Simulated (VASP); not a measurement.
# HfW2 (Fd-3m) in VASP: single point with r2SCAN

Aim: the single point of HfW2 with r2SCAN.

All numbers are computed with VASP 6.6.1; they aren't measurements. Logs are shortened: lines on timing, memory, paths and dates and some standing lists are left out, and cuts for length are marked.

## 1. The cell of the first run

Symmetry: Fd-3m, No. 227, cubic system. The conventional cell has a = 7.566 Å, b = 7.566 Å, c = 7.566 Å, α = 90.00°, β = 90.00°, γ = 90.00°. Within 4.1 Å of Hf (site symmetry -43m) lie 12 W at 3.14 Å and 4 Hf at 3.28 Å. Within 3.5 Å of W (site symmetry -3m) lie 6 W at 2.67 Å and 6 Hf at 3.14 Å.

## 2. Single point, r2SCAN

Contents of POSCAR:

```
HfW2
1.0
    0.0000000000      3.7829561500      3.7829561500
    3.7829561500      0.0000000000      3.7829561500
    3.7829561500      3.7829561500      0.0000000000
Hf W
2 4
Direct
    0.0000000000      0.0000000000      0.0000000000
    0.2500000000      0.2500000000      0.2500000000
    0.6250000000      0.6250000000      0.6250000000
    0.1250000000      0.6250000000      0.6250000000
    0.6250000000      0.6250000000      0.1250000000
    0.6250000000      0.1250000000      0.6250000000
```

Contents of INCAR.step1:

```
SYSTEM = HfW2
ALGO = Normal ; EDIFF = 1E-4
ENCUT = 520 ; GGA = PE
ISMEAR = -1 ; LASPH = .TRUE.
LCHARG = .FALSE. ; LREAL = .FALSE.
LWAVE = .TRUE. ; NBANDS = 47
NELM = 80 ; PREC = Accurate
SIGMA = 0.0935
```

Contents of INCAR.step2:

```
SYSTEM = HfW2
ALGO = Normal ; EDIFF = 1E-6
ENCUT = 520 ; ISIF = 2
ISMEAR = -1 ; ISTART = 1
LASPH = .TRUE. ; LCHARG = .FALSE.
LMIXTAU = .TRUE. ; LREAL = .FALSE.
LWAVE = .FALSE. ; METAGGA = R2SCAN
NBANDS = 47 ; NELM = 80
PREC = Accurate ; SIGMA = 0.0935
```

Contents of KPOINTS:

```
k-points
0
G
  8 8 8
  0 0 0
```

Potentials or basis: VASP PAW PBE potentials, release 64 (Hf_pv, W_sv).

On the command line:

```console
$ cat potpaw_PBE.64/Hf_pv/POTCAR potpaw_PBE.64/W_sv/POTCAR > POTCAR
$ cp INCAR.step1 INCAR
$ mpirun -np 1 vasp_std > vasp.out
$ cp INCAR.step2 INCAR
$ mpirun -np 1 vasp_std > vasp.out
```

OUTCAR:

```text
SYSTEM = HfW2
   EDIFF = 1E-6
   ENCUT = 520
   ISIF = 2
   ISMEAR = -1
   ISTART = 1
   LASPH = .TRUE.
   LREAL = .FALSE.
   METAGGA = R2SCAN
   NELM = 80
   PREC = Accurate

 ion  position               nearest neighbor table
   1  0.000  0.000  0.000-   3 3.14   5 3.14   6 3.14   3 3.14   4 3.14   5 3.14   3 3.14   4 3.14
                             6 3.14   4 3.14   5 3.14   6 3.14   2 3.28   2 3.28   2 3.28   2 3.28
   2  0.250  0.250  0.250-   4 3.14   5 3.14   6 3.14   3 3.14   4 3.14   6 3.14   3 3.14   4 3.14
                             5 3.14   3 3.14   5 3.14   6 3.14   1 3.28   1 3.28   1 3.28   1 3.28
   3  0.625  0.625  0.625-   4 2.67   5 2.67   6 2.67   5 2.67   6 2.67   4 2.67   1 3.14   2 3.14
                             1 3.14   2 3.14   1 3.14   2 3.14
   4  0.125  0.625  0.625-   3 2.67   5 2.67   6 2.67   3 2.67   5 2.67   6 2.67   2 3.14   1 3.14
                             1 3.14   2 3.14   2 3.14   1 3.14
   5  0.625  0.625  0.125-   3 2.67   3 2.67   4 2.67   6 2.67   6 2.67   4 2.67   1 3.14   2 3.14
                             1 3.14   2 3.14   1 3.14   2 3.14
   6  0.625  0.125  0.625-   3 2.67   5 2.67   3 2.67   4 2.67   5 2.67   4 2.67   2 3.14   1 3.14
                             2 3.14   2 3.14   1 3.14   1 3.14

  LATTYP: Found a face centered cubic cell.
 ALAT       =     7.5659123000

  Lattice vectors:

 A1 = (   0.0000000000,   3.7829561500,   3.7829561500)
 A2 = (   3.7829561500,   0.0000000000,   3.7829561500)
 A3 = (   3.7829561500,   3.7829561500,   0.0000000000)

Analysis of symmetry for initial positions (statically):
=====================================================================
 Subroutine PRICEL returns:
 Original cell was already a primitive cell.

 Routine SETGRP: Setting up the symmetry group for a
 face centered cubic supercell.

 Subroutine GETGRP returns: Found 48 space group operations
 (whereof 24 operations were pure point group operations)
 out of a pool of 48 trial point group operations.

The static configuration has the point symmetry T_d .
 The point group associated with its full space group is O_h .

Analysis of symmetry for dynamics (positions and initial velocities):
=====================================================================
 Subroutine PRICEL returns:
 Original cell was already a primitive cell.

 Routine SETGRP: Setting up the symmetry group for a
 face centered cubic supercell.

 Subroutine GETGRP returns: Found 48 space group operations
 (whereof 24 operations were pure point group operations)
 out of a pool of 48 trial point group operations.

The dynamic configuration has the point symmetry T_d .
 The point group associated with its full space group is O_h .

 Subroutine INISYM returns: Found 48 space group operations
 (whereof 24 operations are pure point group operations),
 and found     1 'primitive' translations

----------------------------------------------------------------------------------------

                                     Primitive cell

  volume of cell :     108.2739

  direct lattice vectors                    reciprocal lattice vectors
     0.000000000  3.782956150  3.782956150    -0.132171767  0.132171767  0.132171767
     3.782956150  0.000000000  3.782956150     0.132171767 -0.132171767  0.132171767
     3.782956150  3.782956150  0.000000000     0.132171767  0.132171767 -0.132171767

  length of vectors
     5.349907893  5.349907893  5.349907893     0.228928216  0.228928216  0.228928216

  position of ions in fractional coordinates (direct lattice)
     0.000000000  0.000000000  0.000000000
     0.250000000  0.250000000  0.250000000
     0.625000000  0.625000000  0.625000000
     0.125000000  0.625000000  0.625000000
     0.625000000  0.625000000  0.125000000
     0.625000000  0.125000000  0.625000000

  ion indices of the primitive-cell ions
   primitive index   ion index
                 1           1
                 2           2
                 3           3
                 4           4
                 5           5
                 6           6

----------------------------------------------------------------------------------------

 KPOINTS: k-points

Automatic generation of k-mesh.
 Grid dimensions read from file:
 generate k-points for:    8    8    8

 Generating k-lattice:

  Cartesian coordinates                     Fractional coordinates (reciprocal lattice)
    -0.016521471  0.016521471  0.016521471     0.125000000  0.000000000  0.000000000
     0.016521471 -0.016521471  0.016521471     0.000000000  0.125000000  0.000000000
     0.016521471  0.016521471 -0.016521471     0.000000000  0.000000000  0.125000000

  Length of vectors
     0.028616027  0.028616027  0.028616027

  Shift w.r.t. Gamma in fractional coordinates (k-lattice)
     0.000000000  0.000000000  0.000000000

 Subroutine IBZKPT returns following result:
 ===========================================

 Found     29 irreducible k-points:

 Following reciprocal coordinates:
            Coordinates               Weight
  0.000000  0.000000  0.000000      1.000000
  0.125000  0.000000  0.000000      8.000000
  0.250000  0.000000  0.000000      8.000000
  0.375000  0.000000  0.000000      8.000000
  0.500000  0.000000  0.000000      4.000000
  0.125000  0.125000  0.000000      6.000000
[... 16 lines left out ...]
  0.500000  0.250000  0.125000     48.000000
 -0.375000  0.250000  0.125000     24.000000
 [... further k-points ...]
   k-points           NKPTS =     29   k-points in BZ     NKDIM =     29   number of bands    NBANDS=     47
   number of dos      NEDOS =    301   number of ions     NIONS =      6
   total plane-waves  NPLWV =  64000
   dimension x,y,z NGX =    40 NGY =   40 NGZ =   40
   dimension x,y,z NGXF=    80 NGYF=   80 NGZF=   80
   ions per type =               2   4
   NGX,Y,Z   is equivalent  to a cutoff of  12.43, 12.43, 12.43 a.u.
   NGXF,Y,Z  is equivalent  to a cutoff of  24.86, 24.86, 24.86 a.u.
 SYSTEM =  HfW2
   PREC   = accura    normal or accurate (medium, high low for compatibility)
   ISTART =      1    job   : 0-new  1-cont  2-samecut
   ICHARG =      0    charge: 1-file 2-atom 10-const
   ISPIN  =      1    spin polarized calculation?
   LNONCOLLINEAR =      F non collinear calculations
   LSORBIT =      F    spin-orbit coupling
   LASPH  =      T    aspherical Exc in radial PAW
   ENCUT  =  520.0 eV  38.22 Ry    6.18 a.u.   9.95  9.95  9.95*2*pi/ulx,y,z
   NELM   =     80;   NELMIN=  2; NELMDL=  0     # of ELM steps
   EDIFF  = 0.1E-05   stopping-criterion for ELM
   LREAL  =      F    real-space projection
   EDIFFG = 0.1E-04   stopping-criterion for IOM
   NSW    =      0    number of steps for IOM
   IBRION =     -1    ionic relax: 0-MD 1-quasi-New 2-CG
   NFREE  =      0    steps in history (QN), initial steepest desc. (CG)
   ISIF   =      2    stress and relaxation
   ISYM   =      2    0-nonsym 1-usesym 2-fastsym
   POTIM  = 0.5000    time-step for ionic-motion
   TEBEG  =    0.0;   TEEND  =   0.0 temperature during run
   PSTRESS=    0.0 pullay stress
   NELECT =      76.0000    total number of electrons
   NUPDOWN=      -1.0000    fix difference up-down
   EMIN   =  10.00;   EMAX   =-10.00  energy-range for DOS
   EFERMI =   0.00;   METHOD = LEGACY
   ISMEAR =    -1;   SIGMA  =   0.09  broadening in eV -4-tet -1-fermi 0-gaus
   EFERMI_NEDOS =   21; number of points for ismear=-14 and -15
   IALGO  =     38    algorithm
   IMIX   =      4    mixing-type and parameters
     AMIX     =   0.40;   BMIX     =  1.00
     AMIX_MAG =   1.60;   BMIX_MAG =  1.00
  volume/ion in A,a.u.               =      18.05       121.78
  Fermi-wavevector in a.u.,A,eV,Ry     =   1.454916  2.749393 28.800566  2.116782
  Thomas-Fermi vector in A             =   2.572012
   LORBIT       =      0    0 simple, 1 ext, 2 COOP (PROOUT), +10 PAW based schemes
   METAGGA = R2SCAN    functional components
   LHFCALC =     F    Hartree Fock is set to
   AEXX    =    0.0000 exact exchange contribution
   IVDW    =     0    specifies the selected vdW correction
   LEPSILON=     F    determine dielectric tensor
   LRPA    =     F    only Hartree local field effects (RPA)
 non-spin polarized calculation
  energy-cutoff  :      520.00
  volume of cell :      108.27
 maximum number of plane-waves:      2938
   NGX = 19   NGY = 19   NGZ = 19

 number of electron      75.9999994 magnetization

 Free energy of the ion-electron system (eV)
  ---------------------------------------------------
  ext. energy  EPLUGINS =         0.00000000
  ---------------------------------------------------
  free energy    TOTEN  =      -296.79627838 eV

  energy without entropy =     -296.72793355  energy(sigma->0) =     -296.76210596

 E-fermi :   7.9973     XC(G=0): -13.7932

 val. band max:        7.9170980919   @ k =   0.1250   0.0000   0.0000
 cond. band min:       8.0128926246   @ k =   0.5000   0.3750   0.0000
 fundamental gap:      0.0957945327
 Fermi energy:         7.9972721564

 k-point     1 :       0.0000    0.0000    0.0000
  band No.  band energies     occupation
      1     -67.4145      2.00000
      2     -67.2354      2.00000
      3     -67.2354      2.00000
      4     -67.2354      2.00000
      5     -32.1610      2.00000
      6     -31.3607      2.00000
[... 39 lines left out ...]
     46      10.7648      0.00000
     47      12.4111      0.00000

 k-point     2 :       0.1250    0.0000    0.0000
  band No.  band energies     occupation
      1     -67.4095      2.00000
      2     -67.2405      2.00000
      3     -67.2354      2.00000
      4     -67.2354      2.00000
      5     -32.1196      2.00000
      6     -31.3487      2.00000
[... 39 lines left out ...]
     46      10.7890      0.00000
     47      12.3849      0.00000

 k-point     3 :       0.2500    0.0000    0.0000
  band No.  band energies     occupation
      1     -67.3960      2.00000
      2     -67.2544      2.00000
      3     -67.2354      2.00000
      4     -67.2354      2.00000
      5     -32.0129      2.00000
      6     -31.3037      2.00000
[... 39 lines left out ...]
     46      10.9090      0.00000
     47      12.1944      0.00000

 k-point     4 :       0.3750    0.0000    0.0000
  band No.  band energies     occupation
      1     -67.3791      2.00000
      2     -67.2716      2.00000
      3     -67.2354      2.00000
      4     -67.2354      2.00000
      5     -31.8973      2.00000
      6     -31.2607      2.00000
[... 939 lines left out ...]
     46      11.4522      0.00000
     47      11.8498      0.00000

 k-point    23 :       0.5000    0.2500    0.1250
  band No.  band energies     occupation
      1     -67.3668      2.00000
      2     -67.2840      2.00000
      3     -67.2354      2.00000
      4     -67.2354      2.00000
      5     -31.7902      2.00000
      6     -31.3071      2.00000
[... 39 lines left out ...]
     46      11.5707      0.00000
     47      11.6450      0.00000

 k-point    24 :      -0.3750    0.2500    0.1250
  band No.  band energies     occupation
      1     -67.3571      2.00000
      2     -67.2938      2.00000
      3     -67.2354      2.00000
      4     -67.2354      2.00000
      5     -31.7322      2.00000
      6     -31.2769      2.00000
[... 39 lines left out ...]
     46      11.3540      0.00000
     47      11.5960      0.00000

 [... further k-points ...]
[... 5 lines left out ...]
  --------------------------------------------------------------------------------------
  -------------------------------------------------------------------------------------
  Total        1.3099150      1.3099150      1.3099150      0.0000000     -0.0000000     -0.0000000
  in kB       19.3833923     19.3833923     19.3833923      0.0000000     -0.0000000     -0.0000000
  external PRESSURE =      19.3833923 kB  Pullay stress =       0.0000000 kB

 VOLUME and BASIS-vectors are now :
 -----------------------------------------------------------------------------
  energy-cutoff  :      520.00
  volume of cell :      108.27
      direct lattice vectors                 reciprocal lattice vectors
     0.000000000  3.782956150  3.782956150    -0.132171767  0.132171767  0.132171767
     3.782956150  0.000000000  3.782956150     0.132171767 -0.132171767  0.132171767
     3.782956150  3.782956150  0.000000000     0.132171767  0.132171767 -0.132171767

 POSITION                                       TOTAL-FORCE (eV/Angst)
 -----------------------------------------------------------------------------------
      0.00000      0.00000      0.00000         0.000000      0.000000      0.000000
      1.89148      1.89148      1.89148        -0.000000     -0.000000     -0.000000
      4.72870      4.72870      4.72870         0.000000      0.000000     -0.000000
      4.72870      2.83722      2.83722         0.000000      0.000000     -0.000000
      2.83722      2.83722      4.72870         0.000000      0.000000     -0.000000
      2.83722      4.72870      2.83722         0.000000      0.000000     -0.000000
 -----------------------------------------------------------------------------------
    total drift:                                0.000000      0.000000      0.000000

  FREE ENERGIE OF THE ION-ELECTRON SYSTEM (eV)
  ---------------------------------------------------
  free  energy   TOTEN  =      -296.7962783798 eV

  energy  without entropy=     -296.7279335473  energy(sigma->0) =     -296.76210596
```

It took 5.8 min on 1 thread of Intel Xeon Platinum 8488C (Sapphire Rapids), shared host; peak memory 0.33 GiB.

What came out:

```
Free energy            : -296.7963 eV
Pressure               : 1.9 GPa
Band gap on the k mesh : zero (bands 38 and 39 overlap by 1.86 eV)
```

Levels at points of the mesh, in eV from the Fermi level:
| k point | band 34 | band 35 | band 36 | band 37 | band 38 | band 39 | band 40 | band 41 | band 42 | band 43 |
| --- | --- | --- | --- | --- | --- | --- | --- | --- | --- | --- |
| (0.00, 0.00, 0.00) | -0.53 | 0.07 | 0.07 | 0.07 | 1.49 | 1.49 | 1.49 | 2.15 | 2.15 | 2.56 |
| (0.50, 0.00, 0.00) | -1.32 | -1.32 | -1.20 | -1.13 | -1.13 | 1.73 | 1.73 | 2.04 | 2.09 | 2.09 |
| (0.50, 0.50, 0.00) | -1.48 | -1.34 | -1.34 | -1.26 | -1.26 | -0.37 | -0.37 | 1.97 | 1.97 | 2.61 |

Caveat: the PAW data sets were made with another functional, which shifts forces and pressure a little; spin-orbit coupling is left out, which moves the levels of the heavy elements.

The gap in the log of VASP goes by the Fermi energy; the results here count the filled bands.